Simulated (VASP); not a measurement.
# AgPdO2 (Pmmm) in VASP: a series of runs, part 2 of 2

VASP 6.6.1. The steps go on from the part before.

## Step 4: Single point, r2SCAN

The input, POSCAR:

```
AgPdO2
1.0
    3.0045097400      0.0000000000      0.0000000000
    0.0000000000      3.3471709200      0.0000000000
    0.0000000000      0.0000000000      5.4231404900
Ag Pd O
1 1 2
Direct
    0.5000000000      0.5000000000      0.5000000000
    0.0000000000      0.0000000000      0.0000000000
    0.5000000000      0.0000000000      0.2460425300
    0.5000000000      0.0000000000      0.7539574700
```

The input, INCAR.step1:

```
SYSTEM = AgPdO2
PREC = Accurate
ENCUT = 520
ISMEAR = 1
SIGMA = 0.1
LREAL = .FALSE.
LASPH = .TRUE.
NELM = 80
NBANDS = 24
GGA = PE
ALGO = Normal
EDIFF = 1E-4
LWAVE = .TRUE.
LCHARG = .FALSE.
```

The input, INCAR.step2:

```
SYSTEM = AgPdO2
PREC = Accurate
ENCUT = 520
EDIFF = 1E-6
ISMEAR = 1
SIGMA = 0.1
LREAL = .FALSE.
LASPH = .TRUE.
NELM = 80
ALGO = Normal
ISIF = 2
LWAVE = .FALSE.
LCHARG = .FALSE.
METAGGA = R2SCAN
LMIXTAU = .TRUE.
NBANDS = 24
ISTART = 1
```

The input, KPOINTS:

```
regular mesh
0
G
  6 5 3
  0 0 0
```

Potentials or basis: VASP PAW PBE potentials, release 64 (Ag, Pd, O).

On the command line:

```
$ cat potpaw_PBE.64/Ag/POTCAR potpaw_PBE.64/Pd/POTCAR potpaw_PBE.64/O/POTCAR > POTCAR
$ cp INCAR.step1 INCAR
$ mpirun -np 1 vasp_std > vasp.out
$ cp INCAR.step2 INCAR
$ mpirun -np 1 vasp_std > vasp.out
```

OUTCAR:

```text
SYSTEM = AgPdO2
   PREC = Accurate
   ENCUT = 520
   EDIFF = 1E-6
   ISMEAR = 1
   LREAL = .FALSE.
   LASPH = .TRUE.
   NELM = 80
   ISIF = 2
   METAGGA = R2SCAN
   ISTART = 1

 ion  position               nearest neighbor table
   1  0.500  0.500  0.500-   3 2.17   4 2.17   3 2.17   4 2.17   2 3.52   2 3.52   2 3.52   2 3.52
                             2 3.52   2 3.52   2 3.52   2 3.52
   2  0.000  0.000  0.000-   3 2.01   4 2.01   3 2.01   4 2.01   1 3.52   1 3.52   1 3.52   1 3.52
                             1 3.52   1 3.52   1 3.52   1 3.52
   3  0.500  0.000  0.246-   2 2.01   2 2.01   1 2.17   1 2.17
   4  0.500  0.000  0.754-   2 2.01   2 2.01   1 2.17   1 2.17

  LATTYP: Found a simple orthorhombic cell.
 ALAT       =     3.0045097400
 B/A-ratio  =     1.1140489496
 C/A-ratio  =     1.8050001362

  Lattice vectors:

 A1 = (   3.0045097400,   0.0000000000,   0.0000000000)
 A2 = (   0.0000000000,   3.3471709200,   0.0000000000)
 A3 = (   0.0000000000,   0.0000000000,   5.4231404900)

Analysis of symmetry for initial positions (statically):
=====================================================================
 Subroutine PRICEL returns:
 Original cell was already a primitive cell.

 Routine SETGRP: Setting up the symmetry group for a
 simple orthorhombic supercell.

 Subroutine GETGRP returns: Found  8 space group operations
 (whereof  8 operations were pure point group operations)
 out of a pool of  8 trial point group operations.

The static configuration has the point symmetry D_2h.

Analysis of symmetry for dynamics (positions and initial velocities):
=====================================================================
 Subroutine PRICEL returns:
 Original cell was already a primitive cell.

 Routine SETGRP: Setting up the symmetry group for a
 simple orthorhombic supercell.

 Subroutine GETGRP returns: Found  8 space group operations
 (whereof  8 operations were pure point group operations)
 out of a pool of  8 trial point group operations.

The dynamic configuration has the point symmetry D_2h.

 Subroutine INISYM returns: Found  8 space group operations
 (whereof  8 operations are pure point group operations),
 and found     1 'primitive' translations

----------------------------------------------------------------------------------------

                                     Primitive cell

  volume of cell :      54.5384

  direct lattice vectors                    reciprocal lattice vectors
     3.004509740  0.000000000  0.000000000     0.332833003  0.000000000  0.000000000
     0.000000000  3.347170920  0.000000000     0.000000000  0.298759766  0.000000000
     0.000000000  0.000000000  5.423140490     0.000000000  0.000000000  0.184395002

  length of vectors
     3.004509740  3.347170920  5.423140490     0.332833003  0.298759766  0.184395002

  position of ions in fractional coordinates (direct lattice)
     0.500000000  0.500000000  0.500000000
     0.000000000  0.000000000  0.000000000
     0.500000000  0.000000000  0.246042530
     0.500000000  0.000000000  0.753957470

  ion indices of the primitive-cell ions
[... 23 lines left out ...]

  Shift w.r.t. Gamma in fractional coordinates (k-lattice)
     0.000000000  0.000000000  0.000000000

 Subroutine IBZKPT returns following result:
 ===========================================

 Found     24 irreducible k-points:

 Following reciprocal coordinates:
            Coordinates               Weight
  0.000000  0.000000  0.000000      1.000000
  0.166667  0.000000  0.000000      2.000000
  0.333333  0.000000  0.000000      2.000000
  0.500000  0.000000  0.000000      1.000000
  0.000000  0.200000  0.000000      2.000000
  0.166667  0.200000  0.000000      4.000000
[... 16 lines left out ...]
  0.333333  0.400000  0.333333      8.000000
  0.500000  0.400000  0.333333      4.000000
   k-points           NKPTS =     24   k-points in BZ     NKDIM =     24   number of bands    NBANDS=     24
   number of dos      NEDOS =    301   number of ions     NIONS =      4
   total plane-waves  NPLWV =  26880
   dimension x,y,z NGX =    24 NGY =   28 NGZ =   40
   dimension x,y,z NGXF=    48 NGYF=   56 NGZF=   80
   ions per type =               1   1   2
   NGX,Y,Z   is equivalent  to a cutoff of  13.28, 13.91, 12.26 a.u.
   NGXF,Y,Z  is equivalent  to a cutoff of  26.56, 27.81, 24.52 a.u.
 SYSTEM =  AgPdO2
   PREC   = accura    normal or accurate (medium, high low for compatibility)
   ISTART =      1    job   : 0-new  1-cont  2-samecut
   ICHARG =      0    charge: 1-file 2-atom 10-const
   ISPIN  =      1    spin polarized calculation?
   LNONCOLLINEAR =      F non collinear calculations
   LSORBIT =      F    spin-orbit coupling
   LASPH  =      T    aspherical Exc in radial PAW
   ENCUT  =  520.0 eV  38.22 Ry    6.18 a.u.   5.59  6.22 10.08*2*pi/ulx,y,z
   NELM   =     80;   NELMIN=  2; NELMDL=  0     # of ELM steps
   EDIFF  = 0.1E-05   stopping-criterion for ELM
   LREAL  =      F    real-space projection
   EDIFFG = 0.1E-04   stopping-criterion for IOM
   NSW    =      0    number of steps for IOM
   IBRION =     -1    ionic relax: 0-MD 1-quasi-New 2-CG
   NFREE  =      0    steps in history (QN), initial steepest desc. (CG)
   ISIF   =      2    stress and relaxation
   ISYM   =      2    0-nonsym 1-usesym 2-fastsym
   POTIM  = 0.5000    time-step for ionic-motion
   TEBEG  =    0.0;   TEEND  =   0.0 temperature during run
   PSTRESS=    0.0 pullay stress
   NELECT =      33.0000    total number of electrons
   NUPDOWN=      -1.0000    fix difference up-down
   EMIN   =  10.00;   EMAX   =-10.00  energy-range for DOS
   EFERMI =   0.00;   METHOD = LEGACY
   ISMEAR =     1;   SIGMA  =   0.10  broadening in eV -4-tet -1-fermi 0-gaus
   EFERMI_NEDOS =   21; number of points for ismear=-14 and -15
   IALGO  =     38    algorithm
   IMIX   =      4    mixing-type and parameters
     AMIX     =   0.40;   BMIX     =  1.00
     AMIX_MAG =   1.60;   BMIX_MAG =  1.00
  volume/ion in A,a.u.               =      13.63        92.01
  Fermi-wavevector in a.u.,A,eV,Ry     =   1.384667  2.616641 26.086489  1.917303
  Thomas-Fermi vector in A             =   2.509150
   LORBIT       =      0    0 simple, 1 ext, 2 COOP (PROOUT), +10 PAW based schemes
   METAGGA = R2SCAN    functional components
   LHFCALC =     F    Hartree Fock is set to
   AEXX    =    0.0000 exact exchange contribution
   IVDW    =     0    specifies the selected vdW correction
   LEPSILON=     F    determine dielectric tensor
   LRPA    =     F    only Hartree local field effects (RPA)
 non-spin polarized calculation
 Methfessel and Paxton  Order N= 1 SIGMA  =   0.10
  energy-cutoff  :      520.00
  volume of cell :       54.54
 maximum number of plane-waves:      1488
 NGX is ok and might be reduce to    24
   NGX = 11   NGY = 13   NGZ = 21

 number of electron      32.9999994 magnetization

 Free energy of the ion-electron system (eV)
  ---------------------------------------------------
  ext. energy  EPLUGINS =         0.00000000
  ---------------------------------------------------
  free energy    TOTEN  =       -57.93396706 eV

  energy without entropy =      -57.93074559  energy(sigma->0) =      -57.93289324

 E-fermi :   5.3125     XC(G=0): -11.8985

 val. band max:        5.2685792861   @ k =   0.0000   0.4000   0.0000
 cond. band min:       5.3260857642   @ k =   0.1667   0.2000   0.3333
 fundamental gap:      0.0575064781
 Fermi energy:         5.3125335476

 k-point     1 :       0.0000    0.0000    0.0000
  band No.  band energies     occupation
      1     -15.0505      2.00000
      2     -13.9693      2.00000
      3      -2.7416      2.00000
      4      -1.1422      2.00000
      5      -1.0866      2.00000
      6       0.4328      2.00000
[... 637 lines left out ...]
     23      17.1448      0.00000
     24      17.9721      0.00000

------------------------ aborting loop because EDIFF is reached ----------------------------------------

  FORCE on cell =-STRESS in cart. coord.  units (eV):
  Direction    XX          YY          ZZ          XY          YZ          ZX
  --------------------------------------------------------------------------------------
  -------------------------------------------------------------------------------------
  Total       -0.0229949      0.1192201      0.0510586      0.0000000      0.0000000      0.0000000
  in kB       -0.6755234      3.5023350      1.4999523      0.0000000      0.0000000      0.0000000
  external PRESSURE =       1.4422546 kB  Pullay stress =       0.0000000 kB

 VOLUME and BASIS-vectors are now :
 -----------------------------------------------------------------------------
  energy-cutoff  :      520.00
  volume of cell :       54.54
      direct lattice vectors                 reciprocal lattice vectors
     3.004509740  0.000000000  0.000000000     0.332833003  0.000000000  0.000000000
     0.000000000  3.347170920  0.000000000     0.000000000  0.298759766  0.000000000
     0.000000000  0.000000000  5.423140490     0.000000000  0.000000000  0.184395002

 POSITION                                       TOTAL-FORCE (eV/Angst)
 -----------------------------------------------------------------------------------
      1.50225      1.67359      2.71157         0.000000      0.000000      0.000000
      0.00000      0.00000      0.00000         0.000000      0.000000      0.000000
      1.50225      0.00000      1.33432         0.000000      0.000000     -0.015293
      1.50225      0.00000      4.08882         0.000000      0.000000      0.015293
 -----------------------------------------------------------------------------------
    total drift:                                0.000000      0.000000     -0.000000

  FREE ENERGIE OF THE ION-ELECTRON SYSTEM (eV)
  ---------------------------------------------------
  free  energy   TOTEN  =       -57.9339670601 eV

  energy  without entropy=      -57.9307455891  energy(sigma->0) =      -57.93289324
```

Run time: 95 s. Hardware: 1 thread of Intel Xeon Platinum 8259CL at 2.50GHz (Skylake/Cascade Lake), shared host; peak memory 0.19 GiB.

Results:

* Free energy: -57.9340 eV
* Pressure: 0.1 GPa
* Largest force: 0.015 eV/Å

Forces on the atoms (eV/Å):
```
Ag   0.000  0.000  0.000
Pd   0.000  0.000  0.000
O    0.000  0.000 -0.015
O    0.000  0.000  0.015
```

Stress tensor (GPa, compression positive):
```
-0.07  0.00  0.00
 0.00  0.35  0.00
 0.00  0.00  0.15
```

Levels at points of the mesh, in eV from the Fermi level:
| k point | band 12 | band 13 | band 14 | band 15 | band 16 | band 17 | band 18 | band 19 | band 20 | band 21 |
| --- | --- | --- | --- | --- | --- | --- | --- | --- | --- | --- |
| (0.00, 0.00, 0.00) | -3.04 | -2.68 | -2.24 | -1.76 | -1.23 | 1.07 | 1.86 | 2.64 | 5.87 | 8.40 |
| (0.50, 0.00, 0.00) | -2.64 | -2.07 | -1.78 | -1.44 | -0.66 | 0.27 | 2.21 | 4.63 | 6.20 | 7.95 |

Caveat: the k points lie up to 0.39 Å⁻¹ apart; the PAW data sets were made with another functional, which shifts forces and pressure a little; an odd number of electrons without spin polarisation forces a metal; a magnetic or distorted state may lie lower.

## Step 5: Single point, r2SCAN

POSCAR is that of step 4.

The input, INCAR.step1:

```
SYSTEM = AgPdO2
PREC = Accurate ; ENCUT = 520
ISMEAR = 1 ; SIGMA = 0.1
LREAL = .False. ; LASPH = .True.
NELM = 100 ; NBANDS = 24
GGA = PE ; ALGO = Normal
EDIFF = 1E-4 ; LWAVE = .True.
LCHARG = .False.
```

The input, INCAR.step2:

```
SYSTEM = AgPdO2
PREC = Accurate ; ENCUT = 520
EDIFF = 1E-6 ; ISMEAR = 1
SIGMA = 0.1 ; LREAL = .False.
LASPH = .True. ; NELM = 100
ALGO = Normal ; ISIF = 2
LWAVE = .False. ; LCHARG = .False.
METAGGA = R2SCAN ; LMIXTAU = .True.
NBANDS = 24 ; ISTART = 1
```

The input, KPOINTS:

```
regular mesh
0
Gamma
  7 7 4
  0 0 0
```

On the command line:

```
$ cat potpaw_PBE.64/Ag/POTCAR potpaw_PBE.64/Pd/POTCAR potpaw_PBE.64/O/POTCAR > POTCAR
$ cp INCAR.step1 INCAR
$ mpirun -np 1 vasp_std > vasp.out
$ cp INCAR.step2 INCAR
$ mpirun -np 1 vasp_std > vasp.out
```

Run time: 2.6 min. Hardware: 1 thread of Intel Xeon Platinum 8259CL at 2.50GHz (Skylake/Cascade Lake), shared host; peak memory 0.22 GiB.

The run converged. Its results:

- Free energy: -57.9482 eV
- Pressure: 0.1 GPa
- Largest force: 0.062 eV/Å

Forces in eV/Å, atoms in the order of the input:
```
Ag   0.000  0.000  0.000
Pd   0.000  0.000  0.000
O    0.000  0.000 -0.062
O    0.000  0.000  0.062
```

Stress tensor (GPa, compression positive):
```
 0.03  0.00  0.00
 0.00 -0.01  0.00
 0.00  0.00  0.34
```

Levels at points of the mesh, in eV from the Fermi level:
| k point | band 14 | band 15 | band 16 | band 17 | band 18 | band 19 |
| --- | --- | --- | --- | --- | --- | --- |
| (0.00, 0.00, 0.00) | -2.25 | -1.78 | -1.24 | 1.06 | 1.86 | 2.63 |
| (0.00, 0.00, 0.50) | -1.79 | -1.56 | -0.61 | -0.08 | 2.26 | 3.38 |

Caveat: the PAW data sets were made with another functional, which shifts forces and pressure a little; an odd number of electrons without spin polarisation forces a metal; a magnetic or distorted state may lie lower.

## Step 6: Summary

| k mesh | gap on the mesh (eV) | pressure (GPa) | largest force (eV/Å) |
| --- | --- | --- | --- |
| 3 × 2 × 2 | none | 1.1 | 0.23 |
| 4 × 4 × 2 | none | 0.1 | 0.11 |
| 6 × 5 × 3 | none | 0.1 | 0.02 |
| 7 × 7 × 4 | none | 0.1 | 0.06 |

Alike in all rows: task single point; level r2SCAN; potentials or basis VASP PAW PBE potentials, release 64 (Ag, Pd, O); no spin polarisation; cell as given; cutoff (eV) 520; smearing methfessel-paxton 0.1 eV.

Caveats: some runs use coarse meshes; the PAW data sets were made with another functional, which shifts forces and pressure a little; an odd number of electrons without spin polarisation forces a metal; a magnetic or distorted state may lie lower.

Absolute energies hang on the potentials; compare differences alone.
